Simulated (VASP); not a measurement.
# Nb: structure and properties in VASP

How well does LDA reproduce what experiment finds for Nb? The cell is relaxed first, and properties follow on it. The steps: relaxing cell and atoms (LDA), second relaxation, single point with fields (LDA), bands along the symmetry lines (LDA), total and projected DOS (LDA), core-level energies (LDA), independent-particle dielectric function (LDA) and band structure (LDA) with a changed input. Left out of this account: at least 1 further run (phonons: it ended without a result to show). The start is a cell from a database of measured crystal structures.

Calculated with VASP 6.6.1; LDA; plane waves and PAW (Nb_sv).

The experiments to compare with:

For Nb (commercial niobium raw powder with minor carbide and oxide phases), “Metal-Ceramic Beads Based on Niobium and Alumina Produced by Alginate Gelation” (2021, pmc:8509643) gives, by powder XRD, Rietveld refinement: lattice constant a (a of elemental niobium) 3.3058 Å [Commercial niobium powder with minor Nb2C and NbO; possible dissolved interstitial …].

This is a report of a sequence of runs, with most program output left out.

### 1. Starting point

Before any relaxation, the start is as follows. The structure is cubic, space group Im-3m (No. 229). The conventional cell has a = 3.301 Å, b = 3.301 Å, c = 3.301 Å, α = 90.00°, β = 90.00°, γ = 90.00°. Nb has 8 Nb at 2.86 Å nearest.

Coordinates:

```cif
data_structure
_symmetry_space_group_name_H-M 'P 1'
_symmetry_Int_Tables_number 1
_cell_length_a 2.8589
_cell_length_b 2.8589
_cell_length_c 2.8589
_cell_angle_alpha 109.471
_cell_angle_beta 109.471
_cell_angle_gamma 109.471
_cell_volume 17.99
loop_
_atom_site_label
_atom_site_type_symbol
_atom_site_fract_x
_atom_site_fract_y
_atom_site_fract_z
_atom_site_occupancy
Nb1 Nb 0.00000 0.00000 0.00000 1
```

### 2. Relaxing cell and atoms (LDA)

Properties are meant for the cell that this level of theory prefers, so cell and atoms are relaxed first (ISIF = 3) until forces and stress are small; EDIFFG sets the threshold. LDA, the lowest rung, knows the local density alone.

INCAR

```
SYSTEM = Nb
PREC = Accurate
ENCUT = 400
EDIFF = 1E-06
NELM = 100
ISMEAR = 1
SIGMA = 0.2
LREAL = .FALSE.
ALGO = Normal
GGA = CA
NBANDS = 12
LASPH = .TRUE.
LORBIT = 11
LWAVE = .FALSE.
LCHARG = .FALSE.
KPAR = 2
IBRION = 2
NSW = 60
ISIF = 3
EDIFFG = -0.01
```

POSCAR

```
Nb
1.0
   -1.6506050000      1.6506050000      1.6506050000
    1.6506050000     -1.6506050000      1.6506050000
    1.6506050000      1.6506050000     -1.6506050000
Nb
1
Direct
    0.0000000000      0.0000000000      0.0000000000
```

KPOINTS

```
Automatic mesh
0
Gamma
9 9 9
0 0 0
```

Potentials, in the order of the species: Nb_sv (LDA family, release 64).

Command:

```
$ mpirun -np 2 vasp_std
```

Elapsed: 4.8 s, on 2 MPI ranks of Intel Xeon 6975P-C (Granite Rapids), shared host; peak memory 0.23 GiB; 8.8 s of CPU time.

This run has no spin polarisation. Its electron count is odd, so without a moment it is a metal by construction. The k-mesh is coarse for a metal. The run keeps the 48 symmetry operations of its start, so it cannot find a distortion of lower symmetry.

Step by step:

```
step  energy less that of the first step (eV)  largest force (eV/Å)  pressure (GPa)  volume (Å³)
   1                                   0.0000                0.0000           -9.64        17.99
   2                                   0.0995                0.0000           26.20        15.31
   3                                  -0.0299                0.0000           -0.43        17.07
   4                                  -0.0299                0.0000           -0.04        17.04
```

```csv
"conventional cell, symmetrised",before,after,change
a (Å),3.301,3.242,-1.8 %
b (Å),3.301,3.242,-1.8 %
c (Å),3.301,3.242,-1.8 %
volume (Å³/atom),17.99,17.04,-5.3 %
```

The relaxed structure:

```
Nb
1.0
    -1.62113    1.62113    1.62113
     1.62113   -1.62113    1.62113
     1.62113    1.62113   -1.62113
Nb
1
Direct
  0.00000 0.00000 0.00000
```

Numbers from this step:

```
electrons                              : 13
bands                                  : 12
irreducible k-points                   : 35
symmetry operations                    : 48
free energy (TOTEN)                    : -11.27 eV
energy at zero smearing                : -11.27 eV
Fermi energy                           : 11.81 eV
pressure                               : -0.03951 GPa
metallic, judged on the points sampled : yes
SCF cycles over all ionic steps        : 37
```

It ends with forces that vanish by symmetry and a pressure of -0.04 GPa. The volume lies -5.3 % from that of the database's start, part of which can be the thermal and zero-point expansion of its experiment. LDA is known to overbind.

### 3. Second relaxation

A relaxation keeps the plane waves of the cell it began with, so it is repeated from the new cell, on a basis made for it. The mesh changes with the cell too.

INCAR is that of step 2.

POSCAR

```
Nb
1.0
   -1.6211254612      1.6211254612      1.6211254612
    1.6211254612     -1.6211254612      1.6211254612
    1.6211254612      1.6211254612     -1.6211254612
Nb
1
Direct
    0.0000000000      0.0000000000      0.0000000000
```

KPOINTS

```
Automatic mesh
0
Gamma
10 10 10
0 0 0
```

Command:

```
$ mpirun -np 2 vasp_std
```

It took 3.8 s on 2 MPI ranks; peak memory 0.22 GiB.

Little changed from the start: no atom moved by 0.005 Å and no cell edge by 0.1 %.

This step gave:

```
irreducible k-points            : 47
free energy (TOTEN)             : -11.23 eV
energy at zero smearing         : -11.23 eV
Fermi energy                    : 11.87 eV
pressure                        : -0.006045 GPa
SCF cycles over all ionic steps : 26
```

It ends with forces that vanish by symmetry and a pressure of -0.01 GPa.

### 4. Single point with fields (LDA)

The relaxed cell gets a fresh self-consistent run, on a basis set for its own volume, to fix the density and to check the remaining stress.

INCAR, as its differences from that of step 3:

```diff
@@ -14,7 +14,5 @@
 LWAVE = .FALSE.
-LCHARG = .FALSE.
-KPAR = 2
-IBRION = 2
-NSW = 60
-ISIF = 3
-EDIFFG = -0.01
+LCHARG = .TRUE.
+ISIF = 2
+LELF = .TRUE.
+LVHAR = .TRUE.
```

POSCAR

```
Nb
1.0
   -1.6195897440      1.6195897440      1.6195897440
    1.6195897440     -1.6195897440      1.6195897440
    1.6195897440      1.6195897440     -1.6195897440
Nb
1
Direct
    0.0000000000      0.0000000000      0.0000000000
```

KPOINTS is that of step 3.

Command:

```
$ mpirun -np 2 vasp_std
```

It took 2.2 s on 2 MPI ranks; peak memory 0.19 GiB; 3.4 s of CPU time.

Numbers from this step:

| Quantity | Value |
| --- | --- |
| SCF cycles | 12 |
| pressure | -0.01309 GPa |

Valence electrons inside each PAW sphere by angular momentum. Sphere charges, by row:

| atom | s (e) | p (e) | d (e) | tot (e) |
| --- | --- | --- | --- | --- |
| Nb1 | 2.229 | 5.998 | 2.632 | 10.86 |

ELF in the ac plane of the conventional cell at fractional y = 0.000, with atoms of Nb within 0.2 Å of it. It is the smooth field of the valence electrons, not physical close to the nuclei.

Ten even steps from '0' (0.18) to '9' (0.72), each cell a mean:
```
99962012103799
99851123202699
77631244311467
33211345421123
00113444432100
01244433344321
23454432345432
12344433344421
00123444443210
22112344431112
76421245411356
99841134212689
99962023103799
99972012003799
```
Columns run along a (3.2 Å), rows up along c (3.2 Å), edges of the conventional cell, whose origin can differ from the input's. Atoms in or near the plane, at fractional coordinates: Nb at (0.00, 0.00).

Valence density in the ac plane of the conventional cell at fractional y = 0.000, with atoms of Nb within 0.2 Å of it. It is the smooth field of the valence electrons, not physical close to the nuclei.

Values in e/Å³, 14 rows by 14 columns, each cell a mean:
```
6.7 5.8 3.8 1.8 0.7 0.3 0.2 0.2 0.2 0.4 0.9 2.3 4.5 6.1
4.9 4.3 2.7 1.3 0.6 0.3 0.2 0.2 0.2 0.3 0.7 1.7 3.3 4.5
2.5 2.2 1.4 0.7 0.4 0.3 0.2 0.2 0.2 0.3 0.5 0.9 1.7 2.3
1.0 0.9 0.6 0.4 0.3 0.2 0.2 0.2 0.2 0.3 0.3 0.5 0.7 0.9
0.4 0.4 0.3 0.3 0.3 0.2 0.2 0.2 0.2 0.2 0.3 0.3 0.3 0.4
0.2 0.2 0.2 0.2 0.2 0.2 0.2 0.2 0.2 0.2 0.2 0.2 0.2 0.2
0.2 0.2 0.2 0.2 0.2 0.2 0.2 0.2 0.2 0.2 0.2 0.2 0.2 0.2
0.2 0.2 0.2 0.2 0.2 0.2 0.2 0.2 0.2 0.2 0.2 0.2 0.2 0.2
0.3 0.3 0.3 0.3 0.2 0.2 0.2 0.2 0.2 0.2 0.2 0.3 0.3 0.3
0.8 0.7 0.5 0.4 0.3 0.2 0.2 0.2 0.2 0.3 0.3 0.4 0.6 0.7
2.0 1.7 1.1 0.6 0.4 0.3 0.2 0.2 0.2 0.3 0.4 0.7 1.3 1.8
4.1 3.6 2.2 1.1 0.5 0.3 0.2 0.2 0.2 0.3 0.6 1.4 2.7 3.8
6.4 5.5 3.6 1.7 0.7 0.3 0.2 0.2 0.2 0.4 0.9 2.2 4.3 5.8
7.4 6.4 4.1 2.0 0.8 0.3 0.2 0.2 0.2 0.4 1.0 2.5 4.9 6.7
```
Columns run along a (3.2 Å), rows up along c (3.2 Å), edges of the conventional cell, whose origin can differ from the input's. Atoms in or near the plane, at fractional coordinates: Nb at (0.00, 0.00).

Electrostatic potential energy in the ac plane of the conventional cell at fractional y = 0.000, with atoms of Nb within 0.2 Å of it. With pseudopotentials it is smooth inside the atoms' cores, unlike the true potential.

Ten even steps from '0' (-72 eV) to '9' (2 eV), each cell a mean:
```
00147999986300
01258999997420
23579999998643
66799999999876
88999999999998
99999999999999
99999999999999
99999999999999
99999999999999
67899999999987
34579999999754
11358999997521
00147999986310
00136999986200
```
Columns run along a (3.2 Å; values clipped at the 3rd and 97th percentile), rows up along c (3.2 Å), edges of the conventional cell, whose origin can differ from the input's. Atoms in or near the plane, at fractional coordinates: Nb at (0.00, 0.00).

In this run the pressure is -0.01 GPa, small enough to go on; single stress components reach 0.01 GPa.

### 5. Bands along the symmetry lines (LDA)

The mesh alone shows little of the dispersion and can miss band extrema, so KPOINTS_OPT adds a path through the symmetry points after the self-consistent cycle.

INCAR

```
SYSTEM = Nb
PREC = Accurate
ENCUT = 400
EDIFF = 1E-06
NELM = 100
ISMEAR = 1
SIGMA = 0.2
LREAL = .FALSE.
ALGO = Normal
GGA = CA
NBANDS = 17
LASPH = .TRUE.
LORBIT = 11
LWAVE = .FALSE.
LCHARG = .FALSE.
KPAR = 2
```

POSCAR is that of step 4.

KPOINTS is that of step 4.

KPOINTS_OPT

```
Line mode
16
Line-mode
Reciprocal
  0.00000000   0.00000000   0.00000000 GAMMA
  0.50000000  -0.50000000   0.50000000 H

  0.50000000  -0.50000000   0.50000000 H
  0.00000000   0.00000000   0.50000000 N

  0.00000000   0.00000000   0.50000000 N
  0.00000000   0.00000000   0.00000000 GAMMA

  0.00000000   0.00000000   0.00000000 GAMMA
  0.25000000   0.25000000   0.25000000 P

  0.25000000   0.25000000   0.25000000 P
  0.50000000  -0.50000000   0.50000000 H

  0.25000000   0.25000000   0.25000000 P
  0.00000000   0.00000000   0.50000000 N
```

Command:

```
$ mpirun -np 2 vasp_std
```

It took 4.4 s on 2 MPI ranks; peak memory 0.22 GiB; 7.7 s of CPU time.

Spin-orbit coupling is off here; it would split degenerate levels.

Numbers from this step:

| Item | Value |
| --- | --- |
| bands | 17 |
| pressure | -0.007088 GPa |

Electronic bands along the path, in eV, zero at the Fermi level; # counts the bands kept in this run:

```csv
point,#1,#2,#3,#4,#5,#6
Γ,-6.03,0.30,0.30,0.30,3.40,3.40
0.53 of the way,-2.35,-1.67,1.17,1.17,2.89,5.18
H,-4.12,-4.12,6.01,6.01,6.01,9.55
0.53 of the way,-3.01,-1.69,0.48,1.70,6.47,8.37
N,-4.01,-1.89,2.62,3.47,4.20,6.87
0.47 of the way,-3.92,-1.05,-0.09,2.92,3.13,3.60
Γ,-6.03,0.30,0.30,0.30,3.40,3.40
0.47 of the way,-3.26,-1.16,-1.16,3.38,3.38,4.41
P,-1.14,-1.14,-1.14,4.35,4.35,9.96
0.47 of the way,-1.73,-1.54,-1.54,3.98,3.98,10.99
H,-4.12,-4.12,6.01,6.01,6.01,9.55
jump to P,-1.14,-1.14,-1.14,4.35,4.35,9.96
0.47 of the way,-2.59,-1.85,0.64,3.91,4.28,9.49
N,-4.01,-1.89,2.62,3.47,4.20,6.87
```

There is no gap at this level.

### 6. Total and projected DOS (LDA)

Here the states are counted by energy and projected on the atoms. The mesh is finer than in the run before.

INCAR, as its differences from that of step 5:

```diff
@@ -5,3 +5,3 @@
 NELM = 100
-ISMEAR = 1
+ISMEAR = -5
 SIGMA = 0.2
@@ -16 +16,2 @@
 KPAR = 2
+NEDOS = 2001
```

POSCAR is that of step 5.

KPOINTS

```
Automatic mesh
0
Gamma
14 14 14
0 0 0
```

Command:

```
$ mpirun -np 2 vasp_std
```

Run time: 5.2 s. Hardware: 2 MPI ranks; peak memory 0.24 GiB.

With tetrahedra the forces and stress of a metal are not exact derivatives of the energy.

Numbers from this step:

* irreducible k-points: 104
* free energy (TOTEN): -11.25 eV
* Fermi energy: 11.83 eV
* pressure: 0.5945 GPa
* DOS at the Fermi level, one point of the energy grid: 1.680 states/eV/cell

The density of states has structure finer than the step of the table below, so its rows give means over 0.5 eV, whole bins alone (the curve runs from -12.0 to 7.89 eV). Peaks (eV: height): total -1.46: 2.61, -0.18: 2.32, 3.46: 1.55, 4.35: 2.75; Nb d -1.46: 1.64, -0.18: 1.31, 3.46: 1.28, 4.35: 2.34; Nb p -2.54: 0.0489, -1.46: 0.089, -0.18: 0.142; Nb s -3.62: 0.122, -0.18: 0.0399, 4.35: 0.0326.

States under -12.0 eV and over 7.9 eV are left out. Table of density of states by energy, zero at the Fermi level; means over each step; values in states/eV/cell:

| energy (eV) | total | Nb d | Nb p | Nb s |
| --- | --- | --- | --- | --- |
| -6.5 | 0 | 0 | 0 | 0 |
| -6.0 | 0.00547 | 0 | 2.4e-5 | 0.00185 |
| -5.5 | 0.0418 | 1.4e-4 | 7.4e-4 | 0.0138 |
| -5.0 | 0.0732 | 0.00116 | 0.00219 | 0.0230 |
| -4.5 | 0.112 | 0.00455 | 0.00447 | 0.0327 |
| -4.0 | 0.291 | 0.0751 | 0.00878 | 0.0526 |
| -3.5 | 0.976 | 0.376 | 0.0238 | 0.115 |
| -3.0 | 1.34 | 0.594 | 0.0384 | 0.108 |
| -2.5 | 1.27 | 0.616 | 0.0426 | 0.0735 |
| -2.0 | 0.597 | 0.342 | 0.0210 | 0.0110 |
| -1.5 | 1.99 | 1.26 | 0.0629 | 0.00636 |
| -1.0 | 1.01 | 0.648 | 0.0287 | 0.00784 |
| -0.5 | 1.26 | 0.723 | 0.0707 | 0.0214 |
| 0.0 | 1.67 | 0.958 | 0.103 | 0.0271 |
| 0.5 | 0.601 | 0.303 | 0.0519 | 0.0114 |
| 1.0 | 0.448 | 0.242 | 0.0364 | 0.00650 |
| 1.5 | 0.492 | 0.309 | 0.0279 | 0.00395 |
| 2.0 | 0.811 | 0.572 | 0.0246 | 0.00862 |
| 2.5 | 0.997 | 0.759 | 0.0168 | 0.00862 |
| 3.0 | 1.22 | 0.968 | 0.0169 | 0.00826 |
| 3.5 | 1.34 | 1.11 | 0.0137 | 0.00841 |
| 4.0 | 1.43 | 1.23 | 0.0103 | 0.00901 |
| 4.5 | 1.66 | 1.38 | 0.0302 | 0.0240 |
| 5.0 | 0.790 | 0.616 | 0.0269 | 0.0192 |
| 5.5 | 0.616 | 0.478 | 0.0231 | 0.0157 |
| 6.0 | 0.473 | 0.360 | 0.0210 | 0.0134 |
| 6.5 | 0.319 | 0.216 | 0.0229 | 0.0123 |
| 7.0 | 0.345 | 0.226 | 0.0289 | 0.0119 |
| 7.5 | 0.313 | 0.187 | 0.0327 | 0.0110 |

The finer mesh and the other smearing move the Fermi level by -0.04 eV from the 10×10×10 run, a small shift, which tests the Fermi level alone. Of the states within 0.3 eV of the Fermi level, the largest shares in the PAW spheres are Nb d 57 % and Nb p 6 %. The rest lies in smaller channels or between the spheres.

### 7. Core-level energies (LDA)

ICORELEVEL = 1 prints the core eigenvalues in the potential of the ground state.

INCAR

```
SYSTEM = Nb
PREC = Accurate
ENCUT = 400
EDIFF = 1E-06
NELM = 100
ISMEAR = 1
SIGMA = 0.2
LREAL = .FALSE.
ALGO = Normal
GGA = CA
NBANDS = 12
LASPH = .TRUE.
LORBIT = 11
LWAVE = .FALSE.
LCHARG = .FALSE.
KPAR = 2
ICORELEVEL = 1
```

POSCAR is that of step 6.

KPOINTS

```
Automatic mesh
0
Gamma
10 10 10
0 0 0
```

Command:

```
$ mpirun -np 2 vasp_std
```

It took 2 s on 2 MPI ranks; peak memory 0.21 GiB; 3 s of CPU time.

These are scalar-relativistic Kohn-Sham levels of the ground state, with no core hole, so they are not binding energies.

Numbers from this step:

- bands: 12
- irreducible k-points: 47
- free energy (TOTEN): -11.23 eV
- Fermi energy: 11.87 eV
- pressure: -0.01309 GPa

Kohn-Sham core levels. Core levels, by row:

```csv
atom,shell,level below the Fermi level (eV)
Nb1,1s,18700
Nb1,2s,2615
Nb1,2p,2339
Nb1,3s,432.1
Nb1,3p,341.4
Nb1,3d,192.1
```

### 8. Independent-particle dielectric function (LDA)

LOPTICS sums transitions from filled to empty bands. The mesh is finer than in the run before. NBANDS is raised for it.

INCAR, as its differences from that of step 7:

```diff
@@ -10,3 +10,3 @@
 GGA = CA
-NBANDS = 12
+NBANDS = 14
 LASPH = .TRUE.
@@ -16,2 +16,4 @@
 KPAR = 2
-ICORELEVEL = 1
+LOPTICS = .TRUE.
+NEDOS = 1500
+CSHIFT = 0.1
```

POSCAR is that of step 7.

KPOINTS

```
Automatic mesh
0
Gamma
14 14 14
0 0 0
```

Command:

```
$ mpirun -np 2 vasp_std
```

Wall time 4 s (2 MPI ranks); peak memory 0.26 GiB; 7 s of CPU time.

These are independent-particle spectra without excitons or local fields. Fine structure and low peaks depend on the mesh and on CSHIFT. The intraband (Drude) part is not in this spectrum.

This step gave:

```yaml
bands: 14
irreducible_k_points: 104
free_energy_toten: -11.25 eV
energy_at_zero_smearing: -11.25 eV
fermi_energy: 11.86 eV
pressure: 0.6423 GPa
```

The imaginary dielectric function, xx has structure finer than the step of the table below, so its rows give means over 0.5 eV, whole bins alone (the curve runs from 0 to 25.0 eV). Peaks (eV: height): 0.19: 35.4, 2.12: 28.8, 4.68: 23.8.

The imaginary dielectric function, xx by photon energy; means over each step:

```csv
photon energy (eV),"imaginary dielectric function, xx"
0.5,7.89
1.0,9.10
1.5,15.5
2.0,26.8
2.5,23.3
3.0,19.1
3.5,16.1
4.0,15.7
4.5,20.6
5.0,18.9
5.5,10.5
6.0,7.13
6.5,5.30
7.0,3.15
7.5,3.25
8.0,3.50
8.5,1.78
9.0,1.41
9.5,0.980
10.0,0.800
10.5,1.11
11.0,2.03
11.5,1.70
12.0,2.15
12.5,1.87
13.0,2.25
13.5,1.79
14.0,2.51
14.5,2.74
15.0,2.92
15.5,2.43
16.0,2.47
16.5,1.89
17.0,1.70
17.5,0.936
18.0,0.693
18.5,0.574
19.0,0.439
19.5,0.608
20.0,0.648
20.5,0.588
21.0,0.455
21.5,0.432
22.0,0.308
22.5,0.259
23.0,0.186
23.5,0.217
24.0,0.155
24.5,0.0952
```

Table of real dielectric function, xx by photon energy:

```
photon energy (eV)  real dielectric function, xx
                 0                          71.6
                 1                          30.5
                 2                          20.7
                 3                          6.82
                 4                          4.47
                 5                         -7.36
                 6                         -6.40
                 7                         -4.74
                 8                         -4.01
                 9                         -1.74
                10                        -0.165
                11                         0.474
                12                         0.322
                13                       -0.0332
                14                         0.948
                15                        0.0409
                16                         -1.01
                17                         -1.07
                18                        -0.608
                19                        -0.157
                20                         0.115
                21                        0.0145
                22                         0.149
                23                         0.344
                24                         0.440
```

At these settings, which differ from those of the relaxation, the cell is under a pressure of 0.6 GPa.

### 9. Band structure (LDA) with a changed input

Levels along the symmetry lines show where the bands peak and cross; KPOINTS_OPT computes them in the converged potential. Some settings are moved from the usual, to see what they do.

INCAR

```
SYSTEM = Nb
PREC = Accurate
ENCUT = 400
EDIFF = 1E-08
NELM = 100
ISMEAR = 1
SIGMA = 0.2
LREAL = .FALSE.
ALGO = Normal
GGA = CA
NBANDS = 17
LASPH = .TRUE.
LORBIT = 11
LWAVE = .FALSE.
LCHARG = .FALSE.
KPAR = 2
```

POSCAR is that of step 8.

KPOINTS

```
Automatic mesh
0
Gamma
10 10 10
0 0 0
```

KPOINTS_OPT is that of step 5.

Command:

```
$ mpirun -np 2 vasp_std
```

Elapsed: 4.8 s, on 2 MPI ranks; peak memory 0.23 GiB; 8.7 s of CPU time.

This step gave:

```yaml
scf_cycles: 13
bands: 17
irreducible_k_points: 47
free_energy_toten: -11.23 eV
energy_at_zero_smearing: -11.23 eV
fermi_energy: 11.87 eV
pressure: -0.002436 GPa
```

Electronic bands along the path, in eV, zero at the Fermi level; # counts the bands kept in this run:

(Unchanged from step 5.)

Against the sound run “Bands along the symmetry lines (LDA)”, the energy at zero smearing moves by -0.0 meV an atom, the pressure by +0.00 GPa and the Fermi level by +0.00 eV.

### 10. Results

| Property | Result |
| --- | --- |
| relaxed volume | 16.99 Å³/atom |
| relaxed conventional cell a, b, c | 3.239, 3.239, 3.239 Å |
| space group after relaxing, within 0.02 Å | Im-3m (No. 229) |
| band gap | none, a metal |
| DOS at the Fermi level | 1.68 states/eV/cell |
| shallowest level of the frozen cores | Nb1 3d, 192.1 eV deep |

**Reading.** With LDA, Nb relaxes to 16.99 Å³/atom in space group Im-3m (held by the symmetry of the run) and comes out as a metal. Against the listed cell the volume lies -5.5 %. Bands along the symmetry lines (LDA): Of the bands kept, 2 cross the Fermi level on this path. Band structure (LDA) with a changed input: Of the bands kept, 2 cross the Fermi level on this path. Spin-orbit coupling is left out; it would split some degenerate bands. The k-sampling is coarse for a metal, so the Fermi level, pressures and the shape of the cell carry errors. No search among competing phases was made. All values are for a static lattice at zero temperature.

Computed beside measured:

| quantity | measured | LDA |
| --- | --- | --- |
| lattice constant a (Å) | 3.3058 | 3.239 (-2.0 %) |

Measured values from pmc:8509643 (2021).

Verdict: The lattice constant a is off by -2.0 %: a clear miss. The grades are ours: good and fair within 0.7 and 1.5 % for the lattice constant a. Zero-point motion and thermal expansion are not in the computed lattice constants.

[Lines on the potential files, build, host, timing and source positions are cut from VASP's logs without a mark.]

[Logs are printed without paths, hosts, clocks, repeated set-up lines and the standing remarks that a program may print on its own settings, such as how far it seeks lower states.]

[Hosts, paths, dates, database ids (printed as entryN), source tags and the programs' standing remarks are cut or masked in the printed files.]

[A measured line is paired with the nearest computed mode of its activity, which favours agreement.]

[In band tables of VASP the shares of atoms and orbitals are scaled to a sum of 1 inside the atoms' spheres.]
